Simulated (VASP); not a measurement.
## CoSi: structure and properties in VASP

What structure and properties does PBE + D3(BJ) + U give CoSi, and how near are they to the measured ones? The steps: full relaxation (PBE + D3(BJ) + U), second relaxation, density, ELF and potential (PBE + D3(BJ) + U), bands along the symmetry lines (PBE + D3(BJ) + U), total and projected DOS (PBE + D3(BJ) + U), field gradients at the nuclei (PBE + D3(BJ) + U) and total energy, forces and stress (PBE + D3(BJ) + U), changed input. The start is a cell from a database of measured crystal structures.

Program: VASP 6.6.1. Level of theory: PBE with D3(BJ), DFT+U (Co d 5 eV), spin-polarised from a ferromagnetic start; plane waves and PAW (Co, Si). Results are calculated unless marked as measured.

The experiments to compare with:

For CoSi, cubic B20 (ground Czochralski single crystal, 300 K), “Near coincidence of metal-insulator transition and quantum critical fluctuations: Electronic ground state and magnetic order in Fe1-xCoxSi” (2023, arxiv:2303.13999) gives, by powder x-ray diffraction, Rietveld: lattice constant a (cubic lattice parameter a) 4.4423 ± 0.0005 Å [room-temperature value].

Report form: the programs' logs are mostly left out.

The database entry behind the starting cell differs from later determinations by our own check (0.1 to 0.3 % short, probably kX units), so it need not match the best structure at ambient conditions.

**1. The structure**

Before any relaxation, the start is as follows. It takes space group P2_13 (No. 198, cubic). Conventional cell: a = 4.438 Å, b = 4.438 Å, c = 4.438 Å, α = 90.00°, β = 90.00°, γ = 90.00°. Co has 7 Si at 2.28 to 2.47 Å nearest. Si has 7 Co at 2.28 to 2.47 Å nearest. Farther neighbours are not listed.

**2. Full relaxation (PBE + D3(BJ) + U)**

Properties are meant for the cell that this level of theory prefers, so cell and atoms are relaxed first (ISIF = 3) until forces and stress are small; EDIFFG sets the threshold. PBE, the usual starting point, adds the gradient of the density. A dispersion term adds the long-range attraction that semilocal functionals lack. D3 with Becke-Johnson damping keeps a finite attraction at short range. A Hubbard U penalises fractional filling of the localised shell, which semilocal functionals favour.

The input, INCAR:

```
SYSTEM = CoSi
PREC = Accurate
ENCUT = 400
EDIFF = 1E-06
NELM = 100
ISMEAR = 0
SIGMA = 0.05
LREAL = .FALSE.
ALGO = Normal
GGA = PE
IVDW = 12
NBANDS = 43
ISPIN = 2
MAGMOM = 2 2 2 2 0 0 0 0
LDAU = .TRUE.
LDAUTYPE = 2
LDAUL = 2 -1
LDAUU = 5 0
LDAUJ = 0 0
LDAUPRINT = 1
LASPH = .TRUE.
LMAXMIX = 4
LORBIT = 11
LWAVE = .FALSE.
LCHARG = .FALSE.
KPAR = 4
IBRION = 2
NSW = 60
ISIF = 3
EDIFFG = -0.01
```

The input, POSCAR:

```
CoSi
1.0
    4.4380000000      0.0000000000      0.0000000000
    0.0000000000      4.4380000000      0.0000000000
    0.0000000000      0.0000000000      4.4380000000
Co Si
4 4
Direct
    0.1400000000      0.1400000000      0.1400000000
    0.3600000000      0.8600000000      0.6400000000
    0.6400000000      0.3600000000      0.8600000000
    0.8600000000      0.6400000000      0.3600000000
    0.8430000000      0.8430000000      0.8430000000
    0.6570000000      0.1570000000      0.3430000000
    0.3430000000      0.6570000000      0.1570000000
    0.1570000000      0.3430000000      0.6570000000
```

The input, KPOINTS:

```
Automatic mesh
0
Gamma
5 5 5
0 0 0
```

The projector-augmented-wave data sets are Co and Si (PBE family, release 64).

Run with:

```console
mpirun -np 4 vasp_std
```

Run time: 93 s. Hardware: 4 MPI ranks of Intel Xeon Platinum 8259CL at 2.50GHz (Skylake/Cascade Lake), shared host; peak memory 0.89 GiB; 6.1 min of CPU time.

The magnetic state follows from one typed start and may not be the lowest. The k-mesh is coarse for a metal. A U on the itinerant d states of such a compound is hard to justify; it moves the bands at the Fermi level and favours large moments. Dispersion corrections of this kind ignore metallic screening and tend to overbind metals. The run keeps the 12 symmetry operations of its start, so it cannot find a distortion of lower symmetry.

Step by step:

```tsv
step	energy less that of the first step (eV)	largest force (eV/Å)	pressure (GPa)	volume (Å³)
1	0.0000	0.1034	-4.97	87.41
2	-0.0084	0.0801	4.98	83.19
3	-0.0374	0.0780	0.05	85.12
4	-0.0382	0.0285	0.02	85.13
5	-0.0383	0.0155	-0.04	85.13
6	-0.0384	0.0077	0.07	85.09
```

```tsv
conventional cell, symmetrised	before	after	change
a (Å)	4.438	4.398	-0.9 %
b (Å)	4.438	4.398	-0.9 %
c (Å)	4.438	4.398	-0.9 %
volume (Å³/atom)	10.93	10.64	-2.7 %
```

Final coordinates:

```xyz
8
Lattice="4.3984 0.0000 0.0000 0.0000 4.3984 0.0000 0.0000 0.0000 4.3984" Properties=species:S:1:pos:R:3 pbc="T T T"
Co    0.6160    0.6160    0.6160
Co    1.5832    3.7824    2.8153
Co    2.8153    1.5832    3.7824
Co    3.7824    2.8153    1.5832
Si    3.7127    3.7127    3.7127
Si    2.8849    0.6857    1.5135
Si    1.5135    2.8849    0.6857
Si    0.6857    1.5135    2.8849
```

This step gave:

```
electrons                                         : 52
bands                                             : 43
irreducible k-points                              : 11
symmetry operations                               : 12
free energy (TOTEN)                               : -41.88 eV
energy at zero smearing                           : -41.88 eV
Fermi energy                                      : 13.04 eV
pressure                                          : 0.07348 GPa
moment of the cell, from the last line of the log : 4 μB
metallic                                          : yes
SCF cycles over all ionic steps                   : 62
```

Spin moment in the PAW sphere by atom:

```tsv
atom	spin moment in the PAW sphere (μB)
Co1	1.13
Co2	1.13
Co3	1.13
Co4	1.13
Si5	-0.03
Si6	-0.03
Si7	-0.03
Si8	-0.03
```

It ends with a largest force of 0.008 eV/Å and a pressure of 0.07 GPa. The volume lies -2.7 % from that of the database's start, which holds the thermal and zero-point expansion of its experiment.

**3. Second relaxation**

The basis stayed that of the start cell while the cell moved. A rerun from the cell reached resets it; the error of the finite cutoff stays.

INCAR is that of step 2.

The input, POSCAR:

```
CoSi
1.0
    4.3984237594      0.0000000000      0.0000000000
    0.0000000000      4.3984237594      0.0000000000
    0.0000000000      0.0000000000      4.3984237594
Co Si
4 4
Direct
    0.1400591412      0.1400591412      0.1400591412
    0.3599408588      0.8599408588      0.6400591412
    0.6400591412      0.3599408588      0.8599408588
    0.8599408588      0.6400591412      0.3599408588
    0.8440961369      0.8440961369      0.8440961369
    0.6559038631      0.1559038631      0.3440961369
    0.3440961369      0.6559038631      0.1559038631
    0.1559038631      0.3440961369      0.6559038631
```

KPOINTS is that of step 2.

Run with:

```console
mpirun -np 4 vasp_std
```

Wall time 30 s (4 MPI ranks); peak memory 0.87 GiB; 1.9 min of CPU time.

Little changed from the start: no atom moved by 0.005 Å and no cell edge by 0.1 %.

Numbers from this step:

```
free energy (TOTEN)             : -41.87 eV
energy at zero smearing         : -41.87 eV
pressure                        : 0.003318 GPa
SCF cycles over all ionic steps : 21
```

It ends with a largest force of 0.009 eV/Å and a pressure of 0.00 GPa. The volume moved by under 0.01 %: the run met its threshold at the first step.

**4. Density, ELF and potential (PBE + D3(BJ) + U)**

The relaxed cell gets a fresh self-consistent run, on a basis set for its own volume, to fix the density and to check the remaining stress.

Edit INCAR of step 3 so:

```diff
@@ -24,7 +24,5 @@
 LWAVE = .FALSE.
-LCHARG = .FALSE.
-KPAR = 4
-IBRION = 2
-NSW = 60
-ISIF = 3
-EDIFFG = -0.01
+LCHARG = .TRUE.
+ISIF = 2
+LELF = .TRUE.
+LVHAR = .TRUE.
```

POSCAR is that of step 3.

KPOINTS is that of step 3.

Run with:

```console
mpirun -np 4 vasp_std
```

Wall time 27 s (4 MPI ranks); peak memory 0.59 GiB.

With spin, VASP writes an ELF for each channel.

This step gave:

```yaml
scf_cycles: 21
bands: 44
pressure: 0.01069 GPa
```

Valence electrons inside each PAW sphere by angular momentum. Sphere charges, by row:

```tsv
atom	s (e)	p (e)	d (e)	tot (e)
Co1	0.444	0.649	7.692	8.785
Co2	0.444	0.649	7.692	8.785
Co3	0.444	0.649	7.692	8.785
Co4	0.444	0.649	7.692	8.785
Si5	0.737	0.893	0	1.629
Si6	0.737	0.893	0	1.629
Si7	0.737	0.893	0	1.629
Si8	0.737	0.893	0	1.629
```

Spin density in the ac plane at fractional y = 0.140, with atoms of Co and Si within 0.2 Å of it.

Values in e/Å³, 14 rows by 14 columns, each cell a mean:
```
0.0 0.1 0.0 0.0 0.0 0.0 0.0 0.0 0.0 0.0 0.0 0.0 0.0 0.0
0.0 0.0 0.0 0.0 0.0 0.0 0.0 0.0 0.0 0.0 0.0 0.0 0.0 0.0
0.0 0.0 0.0 0.0 0.0 0.0 0.0 0.0 0.0 0.0 0.0 0.0 0.0 0.0
0.0 0.0 0.0 0.0 0.0 0.0 0.0 0.0 0.0 0.0 0.0 0.0 0.0 0.0
0.0 0.0 0.0 0.0 0.0 0.0 0.0 0.0 0.0 0.0 0.0 0.0 0.0 0.0
0.0 0.0 0.0 0.0 0.0 0.0 0.0 0.0 0.0 0.0 0.0 0.0 0.0 0.0
0.0 0.0 0.0 0.0 0.0 0.0 0.0 0.0 0.0 0.0 0.0 0.0 0.0 0.0
0.0 0.0 0.0 0.0 0.0 0.0 0.0 0.0 0.0 0.0 0.0 0.0 0.0 0.0
0.0 0.0 0.0 0.0 0.0 0.0 0.0 0.0 0.0 0.0 0.0 0.0 0.0 0.0
0.0 0.1 0.2 0.2 0.1 0.0 0.0 0.0 0.0 0.0 0.0 0.0 0.0 0.0
0.2 0.6 0.9 0.7 0.2 0.0 0.0 0.0 0.0 0.0 0.0 0.0 0.0 0.0
0.5 1.2 1.5 0.9 0.2 0.0 0.0 0.0 0.0 0.0 0.0 0.0 0.0 0.0
0.5 1.1 1.2 0.7 0.1 0.0 0.0 0.0 0.0 0.0 0.0 0.0 0.0 0.0
0.3 0.5 0.4 0.2 0.0 0.0 0.0 0.0 0.0 0.0 0.0 0.0 0.0 0.0
```
Columns run along a (4.4 Å), rows up along c (4.4 Å). Atoms in or near the plane, at fractional coordinates: Co at (0.14, 0.14), Si at (0.66, 0.34).

Electrostatic potential energy in the ac plane at fractional y = 0.140, with atoms of Co and Si within 0.2 Å of it. With pseudopotentials it is smooth inside the atoms' cores, unlike the true potential.

Ten even steps from '_' (-94 eV) to '@' (0 eV), each cell a mean:
```
@@@@%%@@@@@@@@@@@@@@@@@@@@@@
@@@@@@@@@@@@@@@@@@@@@@@@@@@@
@@@@@@@@@@@@@@@@@@@@@@@@@@@@
@@@@@@@@@@@@@@@@@@@@@@@@@@@@
@@@@%%@@@@@@@@@@@@@@@@@@@@@@
@@@@@@@@@@@@@@@@@@@@@@@@@@@@
@@@@@@@@@@@@@@@@%%####@@@@@@
@@@@@@@@@@@@@@##--..--##@@@@
@@@@@@@@@@@@@@++..__..++%%@@
%%####%%@@@@@@++..__..++%%@@
**--::==%%@@@@##==--==##@@@@
==____::##@@@@@@%%##%%@@@@%%
++..__--##@@@@@@@@@@@@@@@@@@
%%++==**%%@@@@@@@@@@@@@@@@@@
```
Columns run along a (4.4 Å; values clipped at the 3rd and 97th percentile), rows up along c (4.4 Å). Atoms in or near the plane, at fractional coordinates: Co at (0.14, 0.14), Si at (0.66, 0.34).

Valence density in the ac plane at fractional y = 0.140, with atoms of Co and Si within 0.2 Å of it. It is the smooth field of the valence electrons, not physical close to the nuclei.

Ten steps, logarithmic in the rise over the least value, from '0' (-0.1 e/Å³) to '9' (8.5 e/Å³), each cell a mean:
```
44443333343333
33333333344333
33333333344333
33443333333333
33444333333333
33344333333333
33333334443333
33333334333333
34433343202333
56654343202444
68875434333444
79986433344444
79986333333334
57764333333334
```
Columns run along a (4.4 Å), rows up along c (4.4 Å). Atoms in or near the plane, at fractional coordinates: Co at (0.14, 0.14), Si at (0.66, 0.34).

In this run the pressure is 0.01 GPa, small enough to go on.

**5. Bands along the symmetry lines (PBE + D3(BJ) + U)**

Levels along the symmetry lines show where the bands peak and cross; KPOINTS_OPT computes them in the converged potential.

Edit INCAR of step 4 so:

```diff
@@ -11,5 +11,5 @@
 IVDW = 12
-NBANDS = 43
+NBANDS = 53
 ISPIN = 2
-MAGMOM = 2 2 2 2 0 0 0 0
+MAGMOM = 1.128 1.128 1.128 1.128 -0.026 -0.026 -0.026 -0.026
 LDAU = .TRUE.
@@ -24,5 +24,3 @@
 LWAVE = .FALSE.
-LCHARG = .TRUE.
-ISIF = 2
-LELF = .TRUE.
-LVHAR = .TRUE.
+LCHARG = .FALSE.
+KPAR = 4
```

POSCAR is that of step 4.

KPOINTS is that of step 4.

The input, KPOINTS_OPT:

```
Line mode
12
Line-mode
Reciprocal
  0.00000000   0.00000000   0.00000000 GAMMA
  0.00000000   0.50000000   0.00000000 X

  0.00000000   0.50000000   0.00000000 X
  0.50000000   0.50000000   0.00000000 M

  0.50000000   0.50000000   0.00000000 M
  0.00000000   0.00000000   0.00000000 GAMMA

  0.00000000   0.00000000   0.00000000 GAMMA
  0.50000000   0.50000000   0.50000000 R

  0.50000000   0.50000000   0.50000000 R
  0.00000000   0.50000000   0.00000000 X

  0.50000000   0.50000000   0.00000000 M
  0.50000000   0.50000000   0.50000000 R
```

Run with:

```console
mpirun -np 4 vasp_std
```

Run time: 99 s. Hardware: 4 MPI ranks; peak memory 1.1 GiB.

Numbers from this step:

```yaml
scf_cycles: 28
bands: 53
pressure: -0.02395 GPa
moment_of_the_cell_from_the_last_line_of_the_log: 3.999 μB
```

Spin up. The electronic bands at the labelled points (eV, zero at the Fermi level; # counts the bands kept):

```tsv
point	#23	#24	#25	#26	#27	#28	#29	#30
Γ	-2.43	-2.43	-2.43	1.17	1.17	1.17	1.44	1.44
0.45 of the way	-2.61	-2.44	-1.09	-0.06	0.01	0.37	0.95	2.34
X	-2.54	-2.54	-1.06	-1.06	-0.37	-0.37	3.19	3.19
0.45 of the way	-2.65	-2.65	-1.10	-1.10	0.77	0.77	1.66	1.66
M	-1.98	-1.98	-1.58	-1.58	0.39	0.39	1.07	1.07
0.45 of the way	-2.89	-2.53	-1.12	-0.15	0.39	0.69	1.08	1.62
Γ	-2.43	-2.43	-2.43	1.17	1.17	1.17	1.44	1.44
0.45 of the way	-2.60	-2.59	-1.77	-0.13	0.09	1.18	1.93	2.24
R	-2.92	-2.92	-2.92	-2.92	4.76	4.76	4.76	4.76
0.45 of the way	-3.12	-3.12	-1.58	-1.58	1.44	1.44	2.72	2.72
X	-2.54	-2.54	-1.06	-1.06	-0.37	-0.37	3.19	3.19
jump to M	-1.98	-1.98	-1.58	-1.58	0.39	0.39	1.07	1.07
0.45 of the way	-2.76	-2.76	-2.14	-2.14	1.85	1.85	2.77	2.77
R	-2.92	-2.92	-2.92	-2.92	4.76	4.76	4.76	4.76
```

Of the projections kept (Co, Si), the largest for each band there; the rest of the weight can lie on other orbitals:

```tsv
point	#23	#24	#25	#26	#27	#28	#29	#30
Γ	Co 0.91	Co 0.91	Co 0.91	Co 0.51	Co 0.51	Co 0.51	Co 0.63	Co 0.63
X	Co 0.90	Co 0.90	Co 0.83	Co 0.83	Co 0.78	Co 0.78	Co 0.60	Co 0.60
M	Co 0.77	Co 0.77	Co 0.79	Co 0.79	Co 0.71	Co 0.71	Co 0.74	Co 0.74
Γ	Co 0.91	Co 0.91	Co 0.91	Co 0.51	Co 0.51	Co 0.51	Co 0.63	Co 0.63
R	Co 0.94	Co 0.94	Co 0.94	Co 0.94	Si 0.76	Si 0.76	Si 0.76	Si 0.76
X	Co 0.90	Co 0.90	Co 0.83	Co 0.83	Co 0.78	Co 0.78	Co 0.60	Co 0.60
```

Spin down. Electronic bands along the path, in eV, zero at the Fermi level; v1 is the highest filled band, c1 the lowest empty one:

```tsv
point	v4	v3	v2	v1	c1	c2	c3	c4
Γ	-2.06	-1.75	-1.75	-1.75	0.53	0.53	0.53	1.88
0.45 of the way	-2.16	-2.04	-1.82	-1.46	0.46	0.53	0.85	1.36
X	-2.09	-2.09	-1.83	-1.83	0.50	0.50	0.91	0.91
0.45 of the way	-2.10	-2.10	-1.70	-1.70	0.60	0.60	1.05	1.05
M	-1.99	-1.99	-1.75	-1.75	0.70	0.70	1.12	1.12
0.45 of the way	-2.29	-1.99	-1.91	-1.42	0.48	0.71	1.19	1.43
Γ	-2.06	-1.75	-1.75	-1.75	0.53	0.53	0.53	1.88
0.45 of the way	-2.19	-2.09	-1.84	-1.25	0.51	0.78	0.89	1.41
R	-1.54	-1.54	-1.54	-1.54	0.82	0.82	0.82	0.82
0.45 of the way	-1.86	-1.86	-1.52	-1.52	0.64	0.64	1.13	1.13
X	-2.09	-2.09	-1.83	-1.83	0.50	0.50	0.91	0.91
jump to M	-1.99	-1.99	-1.75	-1.75	0.70	0.70	1.12	1.12
0.45 of the way	-1.76	-1.76	-1.56	-1.56	0.69	0.69	1.03	1.03
R	-1.54	-1.54	-1.54	-1.54	0.82	0.82	0.82	0.82
```

Of the projections kept (Co, Si), the largest for each band there; the rest of the weight can lie on other orbitals:

```tsv
point	v4	v3	v2	v1	c1	c2	c3	c4
Γ	Co 0.97	Co 0.96	Co 0.96	Co 0.96	Co 0.95	Co 0.95	Co 0.95	Co 0.62
X	Co 0.94	Co 0.94	Co 0.97	Co 0.97	Co 0.96	Co 0.96	Co 0.90	Co 0.90
M	Co 0.95	Co 0.95	Co 0.94	Co 0.94	Co 0.95	Co 0.95	Co 0.92	Co 0.92
Γ	Co 0.97	Co 0.96	Co 0.96	Co 0.96	Co 0.95	Co 0.95	Co 0.95	Co 0.62
R	Co 0.99	Co 0.99	Co 0.99	Co 0.99	Co 0.96	Co 0.96	Co 0.96	Co 0.96
X	Co 0.94	Co 0.94	Co 0.97	Co 0.97	Co 0.96	Co 0.96	Co 0.90	Co 0.90
```

There is no gap at this level.

Spin up: of the bands kept, 3 cross the Fermi level on this path. Spin down: On this path the gap is indirect, 1.68 eV, with the valence top between Γ and R and the conduction bottom between Γ and X. The least direct gap is 1.72 eV.

**6. Total and projected DOS (PBE + D3(BJ) + U)**

Here the states are counted by energy and projected on the atoms. The mesh is finer than in the run before.

Edit INCAR of step 5 so:

```diff
@@ -5,3 +5,3 @@
 NELM = 100
-ISMEAR = 0
+ISMEAR = -5
 SIGMA = 0.05
@@ -26 +26,2 @@
 KPAR = 4
+NEDOS = 2001
```

POSCAR is that of step 5.

The input, KPOINTS:

```
Automatic mesh
0
Gamma
7 7 7
0 0 0
```

Run with:

```console
mpirun -np 4 vasp_std
```

Elapsed: 65 s, on 4 MPI ranks; peak memory 1.1 GiB; 4.3 min of CPU time.

With tetrahedra the forces and stress of a metal are not exact derivatives of the energy.

Numbers from this step:

```yaml
scf_cycles: 23
irreducible_k_points: 24
free_energy_toten: -41.88 eV
fermi_energy: 12.92 eV
pressure: -0.02645 GPa
moment_of_the_cell_from_the_last_line_of_the_log: 4.000 μB
dos_at_the_fermi_level: 0.6180 states/eV/cell
```

[end of part 1 of 2]

[Lines on the potential files, build, host, timing and source positions are cut from VASP's logs without a mark.]

[Logs are printed without paths, hosts, clocks, repeated set-up lines and the standing remarks that a program may print on its own settings, such as how far it seeks lower states.]

[Hosts, paths, dates, database ids (printed as entryN), source tags and the programs' standing remarks are cut or masked in the printed files.]

[A measured line is paired with the nearest computed mode of its activity, which favours agreement.]

[In band tables of VASP the shares of atoms and orbitals are scaled to a sum of 1 inside the atoms' spheres.]
